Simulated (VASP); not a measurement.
# YZn (Fm-3m) in VASP: a series of runs, part 3 of 3

VASP 6.6.1. Earlier steps stand in the parts before.

## Step 5: Relaxation of cell and atoms, r2SCAN, target pressure 30 GPa, at which the enthalpy is minimised

The input, POSCAR:

```
YZn
1.0
    0.0000000000      2.9629870000      2.9629870000
    2.9629870000      0.0000000000      2.9629870000
    2.9629870000      2.9629870000      0.0000000000
Y Zn
1 1
Direct
    0.0000000000      0.0000000000      0.0000000000
    0.5000000000      0.5000000000      0.5000000000
```

The input, INCAR.step1:

```
PREC     = Accurate       # precision mode
ENCUT    = 600            # plane-wave cutoff, eV
ISMEAR   = -1             # smearing method
SIGMA    = 0.1            # smearing width, eV
LREAL    = False          # projectors in reciprocal space
LASPH    = True           # aspherical terms in the spheres
NELM     = 60             # most SCF steps
GGA      = PE             # functional
ALGO     = Normal         # electronic algorithm
EDIFF    = 1E-4           # SCF threshold, eV
LWAVE    = True           # write WAVECAR
LCHARG   = False          # write CHGCAR
```

The input, INCAR.step2:

```
PREC     = Accurate       # precision mode
ENCUT    = 600            # plane-wave cutoff, eV
EDIFF    = 1E-7           # SCF threshold, eV
ISMEAR   = -1             # smearing method
SIGMA    = 0.1            # smearing width, eV
LREAL    = False          # projectors in reciprocal space
LASPH    = True           # aspherical terms in the spheres
NELM     = 60             # most SCF steps
ALGO     = Normal         # electronic algorithm
ISIF     = 3              # what is computed and relaxed
LWAVE    = False          # write WAVECAR
LCHARG   = False          # write CHGCAR
METAGGA  = R2SCAN         # meta-GGA
LMIXTAU  = True         
IBRION   = 2              # ionic algorithm
NSW      = 80             # ionic steps
EDIFFG   = -0.01          # ionic threshold
PSTRESS  = 300.0        
ISTART   = 1
```

The input, KPOINTS:

```
Automatic mesh
0
Gamma
  7 7 7
```

Potentials or basis: VASP PAW PBE potentials, release 64 (Y_sv, Zn).

Run with:

```console
$ cat potpaw_PBE.64/Y_sv/POTCAR potpaw_PBE.64/Zn/POTCAR > POTCAR
$ cp INCAR.step1 INCAR
$ mpirun -np 1 vasp_std > vasp.out
$ cp INCAR.step2 INCAR
$ mpirun -np 1 vasp_std > vasp.out
```

OUTCAR:

```text
PREC = Accurate
   ENCUT = 600
   EDIFF = 1E-7
   ISMEAR = -1
   LREAL = False
   LASPH = True
   NELM = 60
   ISIF = 3
   METAGGA = R2SCAN
   IBRION = 2
   NSW = 80
   EDIFFG = -0.01
   PSTRESS = 300.0
   ISTART = 1

 ion  position               nearest neighbor table
   1  0.000  0.000  0.000-   2 2.96   2 2.96   2 2.96   2 2.96   2 2.96   2 2.96
   2  0.500  0.500  0.500-   1 2.96   1 2.96   1 2.96   1 2.96   1 2.96   1 2.96

  LATTYP: Found a face centered cubic cell.
 ALAT       =     5.9259740000

  Lattice vectors:

 A1 = (   0.0000000000,   2.9629870000,   2.9629870000)
 A2 = (   2.9629870000,   0.0000000000,   2.9629870000)
 A3 = (   2.9629870000,   2.9629870000,   0.0000000000)

Analysis of symmetry for initial positions (statically):
=====================================================================
 Subroutine PRICEL returns:
 Original cell was already a primitive cell.

 Routine SETGRP: Setting up the symmetry group for a
 face centered cubic supercell.

 Subroutine GETGRP returns: Found 48 space group operations
 (whereof 48 operations were pure point group operations)
 out of a pool of 48 trial point group operations.

The static configuration has the point symmetry O_h .

Analysis of symmetry for dynamics (positions and initial velocities):
=====================================================================
 Subroutine PRICEL returns:
 Original cell was already a primitive cell.

 Routine SETGRP: Setting up the symmetry group for a
 face centered cubic supercell.

 Subroutine GETGRP returns: Found 48 space group operations
 (whereof 48 operations were pure point group operations)
 out of a pool of 48 trial point group operations.

The dynamic configuration has the point symmetry O_h .

 Subroutine INISYM returns: Found 48 space group operations
 (whereof 48 operations are pure point group operations),
 and found     1 'primitive' translations

----------------------------------------------------------------------------------------

                                     Primitive cell

  volume of cell :      52.0259

  direct lattice vectors                    reciprocal lattice vectors
     0.000000000  2.962987000  2.962987000    -0.168748631  0.168748631  0.168748631
     2.962987000  0.000000000  2.962987000     0.168748631 -0.168748631  0.168748631
     2.962987000  2.962987000  0.000000000     0.168748631  0.168748631 -0.168748631

  length of vectors
     4.190296401  4.190296401  4.190296401     0.292281203  0.292281203  0.292281203

  position of ions in fractional coordinates (direct lattice)
     0.000000000  0.000000000  0.000000000
     0.500000000  0.500000000  0.500000000

  ion indices of the primitive-cell ions
   primitive index   ion index
                 1           1
                 2           2

----------------------------------------------------------------------------------------

 KPOINTS: Automatic mesh

Automatic generation of k-mesh.
 Grid dimensions read from file:
 generate k-points for:    7    7    7

 Generating k-lattice:

  Cartesian coordinates                     Fractional coordinates (reciprocal lattice)
    -0.024106947  0.024106947  0.024106947     0.142857143  0.000000000  0.000000000
     0.024106947 -0.024106947  0.024106947     0.000000000  0.142857143  0.000000000
     0.024106947  0.024106947 -0.024106947     0.000000000  0.000000000  0.142857143

  Length of vectors
     0.041754458  0.041754458  0.041754458

  Shift w.r.t. Gamma in fractional coordinates (k-lattice)
     0.000000000  0.000000000  0.000000000

 Subroutine IBZKPT returns following result:
 ===========================================

 Found     20 irreducible k-points:

 Following reciprocal coordinates:
            Coordinates               Weight
  0.000000  0.000000  0.000000      1.000000
  0.142857  0.000000  0.000000      8.000000
  0.285714  0.000000  0.000000      8.000000
  0.428571  0.000000  0.000000      8.000000
  0.142857  0.142857  0.000000      6.000000
  0.285714  0.142857  0.000000     24.000000
[... 12 lines left out ...]
 -0.428571  0.428571  0.142857     24.000000
 -0.285714  0.428571  0.142857     24.000000
   k-points           NKPTS =     20   k-points in BZ     NKDIM =     20   number of bands    NBANDS=     15
   number of dos      NEDOS =    301   number of ions     NIONS =      2
   total plane-waves  NPLWV =  46656
   dimension x,y,z NGX =    36 NGY =   36 NGZ =   36
   dimension x,y,z NGXF=    72 NGYF=   72 NGZF=   72
   ions per type =               1   1
   NGX,Y,Z   is equivalent  to a cutoff of  14.28, 14.28, 14.28 a.u.
   NGXF,Y,Z  is equivalent  to a cutoff of  28.57, 28.57, 28.57 a.u.
 SYSTEM =  unknown system
   PREC   = accura    normal or accurate (medium, high low for compatibility)
   ISTART =      1    job   : 0-new  1-cont  2-samecut
   ICHARG =      0    charge: 1-file 2-atom 10-const
   ISPIN  =      1    spin polarized calculation?
   LNONCOLLINEAR =      F non collinear calculations
   LSORBIT =      F    spin-orbit coupling
   LASPH  =      T    aspherical Exc in radial PAW
   ENCUT  =  600.0 eV  44.10 Ry    6.64 a.u.   8.37  8.37  8.37*2*pi/ulx,y,z
   NELM   =     60;   NELMIN=  2; NELMDL=  0     # of ELM steps
   EDIFF  = 0.1E-06   stopping-criterion for ELM
   LREAL  =      F    real-space projection
   EDIFFG = -.1E-01   stopping-criterion for IOM
   NSW    =     80    number of steps for IOM
   IBRION =      2    ionic relax: 0-MD 1-quasi-New 2-CG
   NFREE  =      1    steps in history (QN), initial steepest desc. (CG)
   ISIF   =      3    stress and relaxation
   ISYM   =      2    0-nonsym 1-usesym 2-fastsym
   POTIM  = 0.5000    time-step for ionic-motion
   TEBEG  =    0.0;   TEEND  =   0.0 temperature during run
   PSTRESS=  300.0 pullay stress
   NELECT =      23.0000    total number of electrons
   NUPDOWN=      -1.0000    fix difference up-down
   EMIN   =  10.00;   EMAX   =-10.00  energy-range for DOS
   EFERMI =   0.00;   METHOD = LEGACY
   ISMEAR =    -1;   SIGMA  =   0.10  broadening in eV -4-tet -1-fermi 0-gaus
   EFERMI_NEDOS =   21; number of points for ismear=-14 and -15
   IALGO  =     38    algorithm
   IMIX   =      4    mixing-type and parameters
     AMIX     =   0.40;   BMIX     =  1.00
     AMIX_MAG =   1.60;   BMIX_MAG =  1.00
  volume/ion in A,a.u.               =      26.01       175.54
  Fermi-wavevector in a.u.,A,eV,Ry     =   1.247128  2.356730 21.161526  1.555328
  Thomas-Fermi vector in A             =   2.381274
   LORBIT       =      0    0 simple, 1 ext, 2 COOP (PROOUT), +10 PAW based schemes
   METAGGA = R2SCAN    functional components
   LHFCALC =     F    Hartree Fock is set to
   AEXX    =    0.0000 exact exchange contribution
   IVDW    =     0    specifies the selected vdW correction
   LEPSILON=     F    determine dielectric tensor
   LRPA    =     F    only Hartree local field effects (RPA)
 conjugate gradient relaxation of ions
 non-spin polarized calculation
  energy-cutoff  :      600.00
  volume of cell :       52.03
 maximum number of plane-waves:      1807
 NGX is ok and might be reduce to    36
   NGX = 17   NGY = 17   NGZ = 17

--------------------------------------- Ionic step        1  -------------------------------------------

 number of electron      23.0000004 magnetization

 Free energy of the ion-electron system (eV)
  ---------------------------------------------------
  ext. energy  EPLUGINS =         0.00000000
  ---------------------------------------------------
  free energy    TOTEN  =       -29.43455616 eV

  energy without entropy =      -29.36746657  energy(sigma->0) =      -29.40101137

 E-fermi :   2.3728     XC(G=0): -10.4818

 val. band max:        2.3614392999   @ k =   0.4286   0.2857   0.0000
 cond. band min:       2.4106818063   @ k =   0.4286   0.1429   0.0000
 fundamental gap:      0.0492425065
 Fermi energy:         2.3727503333

 k-point     1 :       0.0000    0.0000    0.0000
  band No.  band energies     occupation
      1     -42.1203      2.00000
      2     -21.3711      2.00000
      3     -21.3711      2.00000
      4     -21.3711      2.00000
      5      -5.2033      2.00000
      6      -5.2033      2.00000
      7      -5.1246      2.00000
      8      -5.1246      2.00000
      9      -5.1246      2.00000
     10      -4.5039      2.00000
     11       4.2111      0.00000
     12       4.2111      0.00000
     13       4.2111      0.00000
     14       5.2596      0.00000
     15       5.2596      0.00000
[... 489 lines left out ...]
  enthalpy is  TOTEN    =       -21.3296858788 eV   P V=        7.2547326115

--------------------------------------- Ionic step        5  -------------------------------------------

 number of electron      23.0000004 magnetization

 Free energy of the ion-electron system (eV)
  ---------------------------------------------------
  ext. energy  EPLUGINS =         0.00000000
  ---------------------------------------------------
  free energy    TOTEN  =       -28.47787689 eV

  energy without entropy =      -28.41211384  energy(sigma->0) =      -28.44499537

 E-fermi :   3.9130     XC(G=0): -12.0166

 val. band max:        3.9100729790   @ k =   0.4286   0.4286   0.0000
 cond. band min:       3.9550224164   @ k =   0.4286   0.1429   0.0000
 fundamental gap:      0.0449494373
 Fermi energy:         3.9130102381

 k-point     1 :       0.0000    0.0000    0.0000
  band No.  band energies     occupation
      1     -39.4235      2.00000
      2     -18.6980      2.00000
      3     -18.6980      2.00000
      4     -18.6980      2.00000
      5      -4.3180      2.00000
      6      -4.3180      2.00000
      7      -4.2002      2.00000
      8      -4.2002      2.00000
      9      -4.2002      2.00000
     10      -3.8084      2.00000
     11       6.2163      0.00000
     12       6.2163      0.00000
     13       6.2163      0.00000
     14       7.9030      0.00000
     15       7.9030      0.00000
[... 369 lines left out ...]
  FREE ENERGIE OF THE ION-ELECTRON SYSTEM (eV)
  ---------------------------------------------------
  free  energy   TOTEN  =       -28.4778768922 eV

  energy  without entropy=      -28.4121138404  energy(sigma->0) =      -28.44499537

  enthalpy is  TOTEN    =       -21.3341824185 eV   P V=        7.1436944738

 reached required accuracy - stopping structural energy minimisation
```

Wall time 4.4 min (1 thread of Intel Xeon 6975P-C (Granite Rapids), shared host); peak memory 0.29 GiB.

Results:

* Free energy: -28.4779 eV
* Relaxed volume: 19.08 Å³/atom
* Relaxed cell: a = 3.779 Å, b = 3.779 Å, c = 3.779 Å, α = 60.00°, β = 60.00°, γ = 60.00°
* Space group after relaxing (to 0.05 Å): Fm-3m (No. 225)
* Energy change on relaxing (the enthalpy is what falls): +478.3 meV/atom
* Ionic steps: 5
* Pressure after relaxing: 30.0 GPa
* Band gap on the k mesh: none (metal or under the smearing width)

The path:
| step | energy change (eV) | largest force (eV/Å) | pressure (GPa) | volume (Å³) |
| --- | --- | --- | --- | --- |
| 1 | 0.0000 | 0.0000 | -0.81 | 52.03 |
| 2 | 9.9278 | 0.0000 | 207.35 | 22.72 |
| 3 | 0.6172 | 0.0000 | 22.14 | 40.25 |
| 4 | 0.8501 | 0.0000 | 27.63 | 38.74 |
| 5 | 0.9567 | 0.0000 | 30.04 | 38.15 |

Final structure:
```xyz
2
Lattice="0.0000 2.6719 2.6719 2.6719 0.0000 2.6719 2.6719 2.6719 0.0000" Properties=species:S:1:pos:R:3 pbc="T T T"
Y     0.0000    0.0000    0.0000
Zn    2.6719    2.6719    2.6719
```

Caveat: the cell is relaxed towards a set pressure, so the enthalpy falls and the energy may rise; the volume moved by over 15 % at a fixed basis, so the end points are rough; the PAW data sets were made with another functional, which shifts forces and pressure a little.

## Step 6: Summary

| cell | target pressure | gap on the mesh (eV) | pressure (GPa) |
| --- | --- | --- | --- |
| relaxed | - | none | 0.0 |
| relaxed to 10 GPa | 10 GPa | none | 10.0 |
| relaxed to 20 GPa | 20 GPa | none | 20.0 |
| relaxed to 30 GPa | 30 GPa | none | 30.0 |

Alike in all rows: task relaxation of cell and atoms; level r2SCAN; potentials or basis VASP PAW PBE potentials, release 64 (Y_sv, Zn); no spin polarisation; k mesh 7 × 7 × 7; cutoff (eV) 600; smearing fermi-dirac 0.1 eV.

Caveats: the PAW data sets were made with another functional, which shifts forces and pressure a little; the cell is relaxed towards a set pressure, so the enthalpy falls and the energy may rise (some runs); the volume moved by over 15 % at a fixed basis, so the end points are rough (some runs).

Total energies depend on the potentials used, so only differences within one code and one set of settings carry meaning.
